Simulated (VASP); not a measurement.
# TbSe (Fm-3m) in VASP: a series of runs

One crystal, TbSe, is run at these levels: LDA; tasks: single point.

All numbers are computed with VASP 6.6.1; they aren't measurements. Logs are shortened: lines on timing, memory, paths and dates and some standing lists are left out, and cuts for length are marked.

## 1. The crystal as given

Symmetry: Fm-3m, No. 225, cubic system. Conventional cell: a = 5.741 Å, b = 5.741 Å, c = 5.741 Å, α = 90.00°, β = 90.00°, γ = 90.00°. Tb (site symmetry m-3m) is surrounded by 6 Se at 2.87 Å. Around Se (site symmetry m-3m) lie 6 Tb at 2.87 Å.

## 2. Single point, LDA, collinear spin, ferromagnetic start

Contents of INCAR:

```
PREC     = Accurate       # precision mode
ENCUT    = 520            # plane-wave cutoff, eV
EDIFF    = 1E-6           # SCF threshold, eV
ISMEAR   = 0              # smearing method
SIGMA    = 0.05           # smearing width, eV
LREAL    = F              # projectors in reciprocal space
LASPH    = T              # aspherical terms in the spheres
NELM     = 100            # most SCF steps
ALGO     = Normal         # electronic algorithm
ISIF     = 2              # what is computed and relaxed
LWAVE    = F              # write WAVECAR
LCHARG   = F              # write CHGCAR
ISPIN    = 2              # spin polarisation
MAGMOM   = 6 0            # initial moments
LORBIT   = 11             # projections on sites
LMAXMIX  = 6              # l up to which the mixer works
GGA      = CA             # functional
ADDGRID  = F
```

Contents of KPOINTS:

```
Automatic mesh
0
Gamma
  2 2 2
```

Contents of POSCAR:

```
TbSe
1.0
    0.0000000000      2.8705000000      2.8705000000
    2.8705000000      0.0000000000      2.8705000000
    2.8705000000      2.8705000000      0.0000000000
Tb Se
1 1
Direct
    0.0000000000      0.0000000000      0.0000000000
    0.5000000000      0.5000000000      0.5000000000
```

Potentials or basis: VASP PAW PBE potentials, release 64 (Tb, Se).

Run with:

```sh
> cat potpaw_PBE.64/Tb/POTCAR potpaw_PBE.64/Se/POTCAR > POTCAR
> mpirun -np 1 vasp_std > vasp.out
```

OUTCAR:

```text
PREC = Accurate
   ENCUT = 520
   EDIFF = 1E-6
   ISMEAR = 0
   LREAL = F
   LASPH = T
   NELM = 100
   ISIF = 2
   ISPIN = 2
   LORBIT = 11
   GGA = CA

 Found      3 irreducible k-points:

 Following reciprocal coordinates:
            Coordinates               Weight
  0.000000  0.000000  0.000000      1.000000
  0.500000  0.000000  0.000000      4.000000
  0.500000  0.500000  0.000000      3.000000
   k-points           NKPTS =      3   k-points in BZ     NKDIM =      3   number of bands    NBANDS=     19
   number of dos      NEDOS =    301   number of ions     NIONS =      2
   total plane-waves  NPLWV =  27000
   dimension x,y,z NGX =    30 NGY =   30 NGZ =   30
   dimension x,y,z NGXF=    60 NGYF=   60 NGZF=   60
   ions per type =               1   1
   NGX,Y,Z   is equivalent  to a cutoff of  12.29, 12.29, 12.29 a.u.
   NGXF,Y,Z  is equivalent  to a cutoff of  24.57, 24.57, 24.57 a.u.
 SYSTEM =  unknown system
   PREC   = accura    normal or accurate (medium, high low for compatibility)
   ISTART =      0    job   : 0-new  1-cont  2-samecut
   ICHARG =      2    charge: 1-file 2-atom 10-const
   ISPIN  =      2    spin polarized calculation?
   LNONCOLLINEAR =      F non collinear calculations
   LSORBIT =      F    spin-orbit coupling
   LASPH  =      T    aspherical Exc in radial PAW
   ENCUT  =  520.0 eV  38.22 Ry    6.18 a.u.   7.55  7.55  7.55*2*pi/ulx,y,z
   NELM   =    100;   NELMIN=  2; NELMDL= -5     # of ELM steps
   EDIFF  = 0.1E-05   stopping-criterion for ELM
[... 8 lines left out ...]
   TEBEG  =    0.0;   TEEND  =   0.0 temperature during run
   PSTRESS=    0.0 pullay stress
   NELECT =      25.0000    total number of electrons
   NUPDOWN=      -1.0000    fix difference up-down
   EMIN   =  10.00;   EMAX   =-10.00  energy-range for DOS
   EFERMI =   0.00;   METHOD = LEGACY
   ISMEAR =     0;   SIGMA  =   0.05  broadening in eV -4-tet -1-fermi 0-gaus
   EFERMI_NEDOS =   21; number of points for ismear=-14 and -15
   IALGO  =     38    algorithm
   IMIX   =      4    mixing-type and parameters
     AMIX     =   0.40;   BMIX     =  1.00
     AMIX_MAG =   1.60;   BMIX_MAG =  1.00
  volume/ion in A,a.u.               =      23.65       159.61
  Fermi-wavevector in a.u.,A,eV,Ry     =   1.323591  2.501225 23.835969  1.751894
  Thomas-Fermi vector in A             =   2.453188
   LORBIT       =     11    0 simple, 1 ext, 2 COOP (PROOUT), +10 PAW based schemes
   GGA     = CA    functional components
   LHFCALC =     F    Hartree Fock is set to
   AEXX    =    0.0000 exact exchange contribution
   IVDW    =     0    specifies the selected vdW correction
   LEPSILON=     F    determine dielectric tensor
   LRPA    =     F    only Hartree local field effects (RPA)
 spin polarized calculation
 Gauss-broadening in eV      SIGMA  =   0.05
  energy-cutoff  :      520.00
  volume of cell :       47.30
 maximum number of plane-waves:      1266
   NGX = 15   NGY = 15   NGZ = 15

 number of electron      24.9999994 magnetization       5.7380008

 Free energy of the ion-electron system (eV)
  ---------------------------------------------------
  ext. energy  EPLUGINS =         0.00000000
  ---------------------------------------------------
  free energy    TOTEN  =       -17.65557144 eV

  energy without entropy =      -17.63075711  energy(sigma->0) =      -17.64316427

 E-fermi :   4.6412     XC(G=0): -10.8395

 val. band max:        4.6399543439   @ k =   0.5000   0.5000   0.0000
 cond. band min:       4.6613984343   @ k =   0.5000   0.0000   0.0000
 fundamental gap:      0.0214440905
 Fermi energy:         4.6411738319

 spin component 1

 k-point     1 :       0.0000    0.0000    0.0000
  band No.  band energies     occupation
      1     -41.2361      1.00000
      2     -18.0074      1.00000
      3     -18.0074      1.00000
      4     -18.0074      1.00000
      5      -9.5196      1.00000
      6       0.4816      1.00000
[... 11 lines left out ...]
     18       5.2037      0.00000
     19       6.1088      0.00000

 k-point     2 :       0.5000    0.0000    0.0000
  band No.  band energies     occupation
      1     -41.2228      1.00000
      2     -18.3475      1.00000
      3     -18.0295      1.00000
      4     -18.0295      1.00000
      5      -8.3350      1.00000
      6      -1.3679      1.00000
[... 11 lines left out ...]
     18       7.9251      0.00000
     19       7.9775      0.00000

 k-point     3 :       0.5000    0.5000    0.0000
  band No.  band energies     occupation
      1     -41.2184      1.00000
      2     -18.2515      1.00000
      3     -18.1051      1.00000
      4     -18.1051      1.00000
      5      -8.9167      1.00000
      6       0.3742      1.00000
[... 11 lines left out ...]
     18       7.8297      0.00000
     19       8.9446      0.00000
 Fermi energy:         4.6411738319

 spin component 2

 k-point     1 :       0.0000    0.0000    0.0000
  band No.  band energies     occupation
      1     -38.9441      1.00000
      2     -16.3453      1.00000
      3     -16.3453      1.00000
      4     -16.3453      1.00000
      5      -9.4361      1.00000
      6       2.3711      1.00000
[... 11 lines left out ...]
     18       5.5755      0.00000
     19       6.2876      0.00000

 k-point     2 :       0.5000    0.0000    0.0000
  band No.  band energies     occupation
      1     -38.9270      1.00000
      2     -16.8010      1.00000
      3     -16.3712      1.00000
      4     -16.3712      1.00000
      5      -8.1495      1.00000
      6      -1.2317      1.00000
[... 11 lines left out ...]
     18       8.5285      0.00000
     19       8.5285      0.00000

 k-point     3 :       0.5000    0.5000    0.0000
  band No.  band energies     occupation
      1     -38.9213      1.00000
      2     -16.6547      1.00000
      3     -16.4681      1.00000
      4     -16.4681      1.00000
      5      -8.8535      1.00000
      6       0.6054      1.00000
[... 11 lines left out ...]
     18       8.1814      0.00000
     19       9.6705      0.00000

------------------------ aborting loop because EDIFF is reached ----------------------------------------

  FORCE on cell =-STRESS in cart. coord.  units (eV):
  Direction    XX          YY          ZZ          XY          YZ          ZX
  --------------------------------------------------------------------------------------
  -------------------------------------------------------------------------------------
  Total       -0.4006259     -0.4006259     -0.4006259      0.0000000     -0.0000000     -0.0000000
  in kB      -13.5689724    -13.5689724    -13.5689724      0.0000000     -0.0000000     -0.0000000
  external PRESSURE =     -13.5689724 kB  Pullay stress =       0.0000000 kB

 VOLUME and BASIS-vectors are now :
 -----------------------------------------------------------------------------
  energy-cutoff  :      520.00
  volume of cell :       47.30
      direct lattice vectors                 reciprocal lattice vectors
     0.000000000  2.870500000  2.870500000    -0.174185682  0.174185682  0.174185682
     2.870500000  0.000000000  2.870500000     0.174185682 -0.174185682  0.174185682
     2.870500000  2.870500000  0.000000000     0.174185682  0.174185682 -0.174185682

 POSITION                                       TOTAL-FORCE (eV/Angst)
 -----------------------------------------------------------------------------------
      0.00000      0.00000      0.00000        -0.000000      0.000000      0.000000
      2.87050      2.87050      2.87050         0.000000     -0.000000     -0.000000
 -----------------------------------------------------------------------------------
    total drift:                               -0.000000      0.000000      0.000000

  FREE ENERGIE OF THE ION-ELECTRON SYSTEM (eV)
  ---------------------------------------------------
  free  energy   TOTEN  =       -17.6555714410 eV

  energy  without entropy=      -17.6307571088  energy(sigma->0) =      -17.64316427

 total charge

# of ion       s       p       d       f       tot
--------------------------------------------------
    1        2.005   5.632   0.484   8.195  16.316
    2        1.416   2.549   0.036   0.000   4.002
--------------------------------------------------
tot          3.421   8.181   0.520   8.195  20.317

 magnetization (x)

# of ion       s       p       d       f       tot
--------------------------------------------------
    1       -0.006  -0.044   0.021   5.623   5.594
    2       -0.002   0.049  -0.002   0.000   0.045
--------------------------------------------------
tot         -0.008   0.005   0.019   5.623   5.639
```

stdout:

```text
POSCAR found type information on POSCAR TbSe
 POSCAR found :  2 types and       2 ions
 scaLAPACK will be used
 -----------------------------------------------------------------------------
|                                                                             |
|                                                                             |
|     You enforced a specific xc type in the INCAR file but a different       |
|     I HOPE YOU KNOW WHAT YOU ARE DOING!                                     |
|                                                                             |
 -----------------------------------------------------------------------------

 LDA part: xc-table for (Slater(with rela. corr.)+CA(PZ))
 , standard interpolation
 POSCAR, INCAR and KPOINTS ok, starting setup
 FFT: planning ... GRIDC
 FFT: planning ... GRID_SOFT
 FFT: planning ... GRID
 WAVECAR not read
 entering main loop
```

Run time: 13 s. Hardware: 1 thread of Intel Xeon 6975P-C (Granite Rapids), shared host; peak memory 0.17 GiB.

The run converged, but some of its settings lie outside the range that counts as converged, so its numbers aren't taken as properties of the crystal.

Results:

| Item | Value |
| --- | --- |
| Free energy | -17.6556 eV |
| Pressure | -1.4 GPa |
| Band gap on the k mesh | none (metal or under the smearing width) |
| Net moment | 5.74 μB per cell |
| Site moments | Tb +5.59; Se +0.04 μB |
| Valence electrons inside the program's atomic spheres | Tb 16.32; Se 4.00 |

Caveat: the k mesh is coarse (spacing up to 0.95 Å⁻¹), so the values aren't converged; the magnetic or orbital state may not be the lowest; the PAW data sets were made with another functional, which shifts forces and pressure a little; spin-orbit coupling is left out, which moves the levels of the heavy elements; without U or exact exchange the f levels are misplaced, which can shift volumes.

## 3. Single point, LDA, collinear spin, ferromagnetic start

INCAR, as its differences from that of step 2:

```diff
@@ -1,3 +1,3 @@
 PREC     = Accurate       # precision mode
-ENCUT    = 520            # plane-wave cutoff, eV
+ENCUT    = 650            # plane-wave cutoff, eV
 EDIFF    = 1E-6           # SCF threshold, eV
```

KPOINTS is that of step 2.

POSCAR is that of step 2.

Potentials or basis: VASP PAW PBE potentials, release 64 (Tb, Se).

Run with:

```sh
> cat potpaw_PBE.64/Tb/POTCAR potpaw_PBE.64/Se/POTCAR > POTCAR
> mpirun -np 1 vasp_std > vasp.out
```

Wall time 14 s (1 thread of Intel Xeon 6975P-C (Granite Rapids), shared host); peak memory 0.2 GiB.

The run converged, but some of its settings lie outside the range that counts as converged, so its numbers aren't taken as properties of the crystal.

What came out:

```yaml
Free_energy: -17.6581 eV
Pressure: -1.1 GPa
Band_gap_on_the_k_mesh: none (metal or under the smearing width)
Net_moment: 5.75 μB per cell
Site_moments: Tb +5.59; Se +0.04 μB
Valence_electrons_inside_the_program's_atomic_spheres: Tb 16.32; Se 4.00
```

Caveat: the k mesh is coarse (spacing up to 0.95 Å⁻¹), so the values aren't converged; the magnetic or orbital state may not be the lowest; the PAW data sets were made with another functional, which shifts forces and pressure a little; spin-orbit coupling is left out, which moves the levels of the heavy elements; without U or exact exchange the f levels are misplaced, which can shift volumes.

## 4. Single point, LDA, collinear spin, ferromagnetic start

INCAR, as its differences from that of step 3:

```diff
@@ -1,3 +1,3 @@
 PREC     = Accurate       # precision mode
-ENCUT    = 650            # plane-wave cutoff, eV
+ENCUT    = 220            # plane-wave cutoff, eV
 EDIFF    = 1E-6           # SCF threshold, eV
```

Contents of KPOINTS:

```
Automatic mesh
0
Gamma
  4 4 4
```

POSCAR is that of step 3.

Potentials or basis: VASP PAW PBE potentials, release 64 (Tb, Se).

Run with:

```sh
> cat potpaw_PBE.64/Tb/POTCAR potpaw_PBE.64/Se/POTCAR > POTCAR
> mpirun -np 1 vasp_std > vasp.out
```

OUTCAR:

```text
PREC = Accurate
   ENCUT = 220
   EDIFF = 1E-6
   ISMEAR = 0
   LREAL = F
   LASPH = T
   NELM = 100
   ISIF = 2
   ISPIN = 2
   LORBIT = 11
   GGA = CA

 Found      8 irreducible k-points:

 Following reciprocal coordinates:
            Coordinates               Weight
  0.000000  0.000000  0.000000      1.000000
  0.250000  0.000000  0.000000      8.000000
  0.500000  0.000000  0.000000      4.000000
  0.250000  0.250000  0.000000      6.000000
  0.500000  0.250000  0.000000     24.000000
 -0.250000  0.250000  0.000000     12.000000
[... 356 lines left out ...]
 VOLUME and BASIS-vectors are now :
 -----------------------------------------------------------------------------
  energy-cutoff  :      220.00
  volume of cell :       47.30
      direct lattice vectors                 reciprocal lattice vectors
     0.000000000  2.870500000  2.870500000    -0.174185682  0.174185682  0.174185682
     2.870500000  0.000000000  2.870500000     0.174185682 -0.174185682  0.174185682
     2.870500000  2.870500000  0.000000000     0.174185682  0.174185682 -0.174185682

 POSITION                                       TOTAL-FORCE (eV/Angst)
 -----------------------------------------------------------------------------------
      0.00000      0.00000      0.00000        -0.000000     -0.000000      0.000000
      2.87050      2.87050      2.87050         0.000000      0.000000     -0.000000
 -----------------------------------------------------------------------------------
    total drift:                                0.000000     -0.000000     -0.000000

  FREE ENERGIE OF THE ION-ELECTRON SYSTEM (eV)
  ---------------------------------------------------
  free  energy   TOTEN  =       -17.4084403262 eV

  energy  without entropy=      -17.3855286085  energy(sigma->0) =      -17.39698447

 total charge

# of ion       s       p       d       f       tot
--------------------------------------------------
    1        2.013   5.819   0.493   8.233  16.559
    2        1.434   2.487   0.041   0.000   3.962
--------------------------------------------------
tot          3.448   8.306   0.534   8.233  20.522

 magnetization (x)

# of ion       s       p       d       f       tot
--------------------------------------------------
    1       -0.005  -0.030  -0.011   5.548   5.503
    2       -0.002  -0.013  -0.010   0.000  -0.025
--------------------------------------------------
tot         -0.006  -0.043  -0.021   5.548   5.478
```

OSZICAR:

```text
N       E                     dE             d eps       ncg     rms          rms(c)
DAV:   1     0.102403949873E+03    0.10240E+03   -0.64208E+03   664   0.924E+02
DAV:   2    -0.637672915840E+01   -0.10878E+03   -0.10078E+03   681   0.187E+02
[... 13 lines left out ...]
DAV:  16    -0.174083917763E+02    0.43500E-04   -0.20547E-04   850   0.111E-01    0.165E-01
DAV:  17    -0.174084485038E+02   -0.56727E-04   -0.41376E-04   810   0.144E-01    0.283E-01
DAV:  18    -0.174084426111E+02    0.58928E-05   -0.16756E-04   728   0.885E-02    0.907E-02
DAV:  19    -0.174084708495E+02   -0.28238E-04   -0.11124E-04   761   0.703E-02    0.205E-01
DAV:  20    -0.174084401590E+02    0.30690E-04   -0.72441E-05   711   0.575E-02    0.196E-02
DAV:  21    -0.174084403262E+02   -0.16720E-06   -0.17585E-06   559   0.890E-03
   1 F= -.17408440E+02 E0= -.17396984E+02  d E =-.229117E-01  mag=     5.4122
```

Wall time 5.5 s (1 thread of Intel Xeon 6975P-C (Granite Rapids), shared host); peak memory 0.13 GiB.

The run converged, but a check on its numbers failed (symmetry, net force, bounds or a known fault of this set-up), so they aren't taken as properties of the crystal.

Caveat: the k mesh is coarse (spacing up to 0.47 Å⁻¹), so the values aren't converged; the cutoff lies under the usual one of these potentials, so the numbers hold a large basis-set error; the magnetic or orbital state may not be the lowest; the PAW data sets were made with another functional, which shifts forces and pressure a little; spin-orbit coupling is left out, which moves the levels of the heavy elements; without U or exact exchange the f levels are misplaced, which can shift volumes.

## 5. For comparison

An earlier run on the cell as given: functional PBE; potentials or basis VASP PAW PBE potentials, release 64 (Tb, Se); cutoff 520 eV; k mesh 8 × 8 × 8; occupations fermi-dirac, width 0.05 eV; collinear spin, ferromagnetic start; starting moments [6.0, 0.0] μB.

- Pressure: 4.5 GPa
- Band gap on the k mesh: none (metal or under the smearing width)
- Net moment: 5.60 μB per cell
- Site moments: Tb +5.52; Se -0.02 μB
- Valence electrons inside the program's atomic spheres: Tb 16.39; Se 3.97
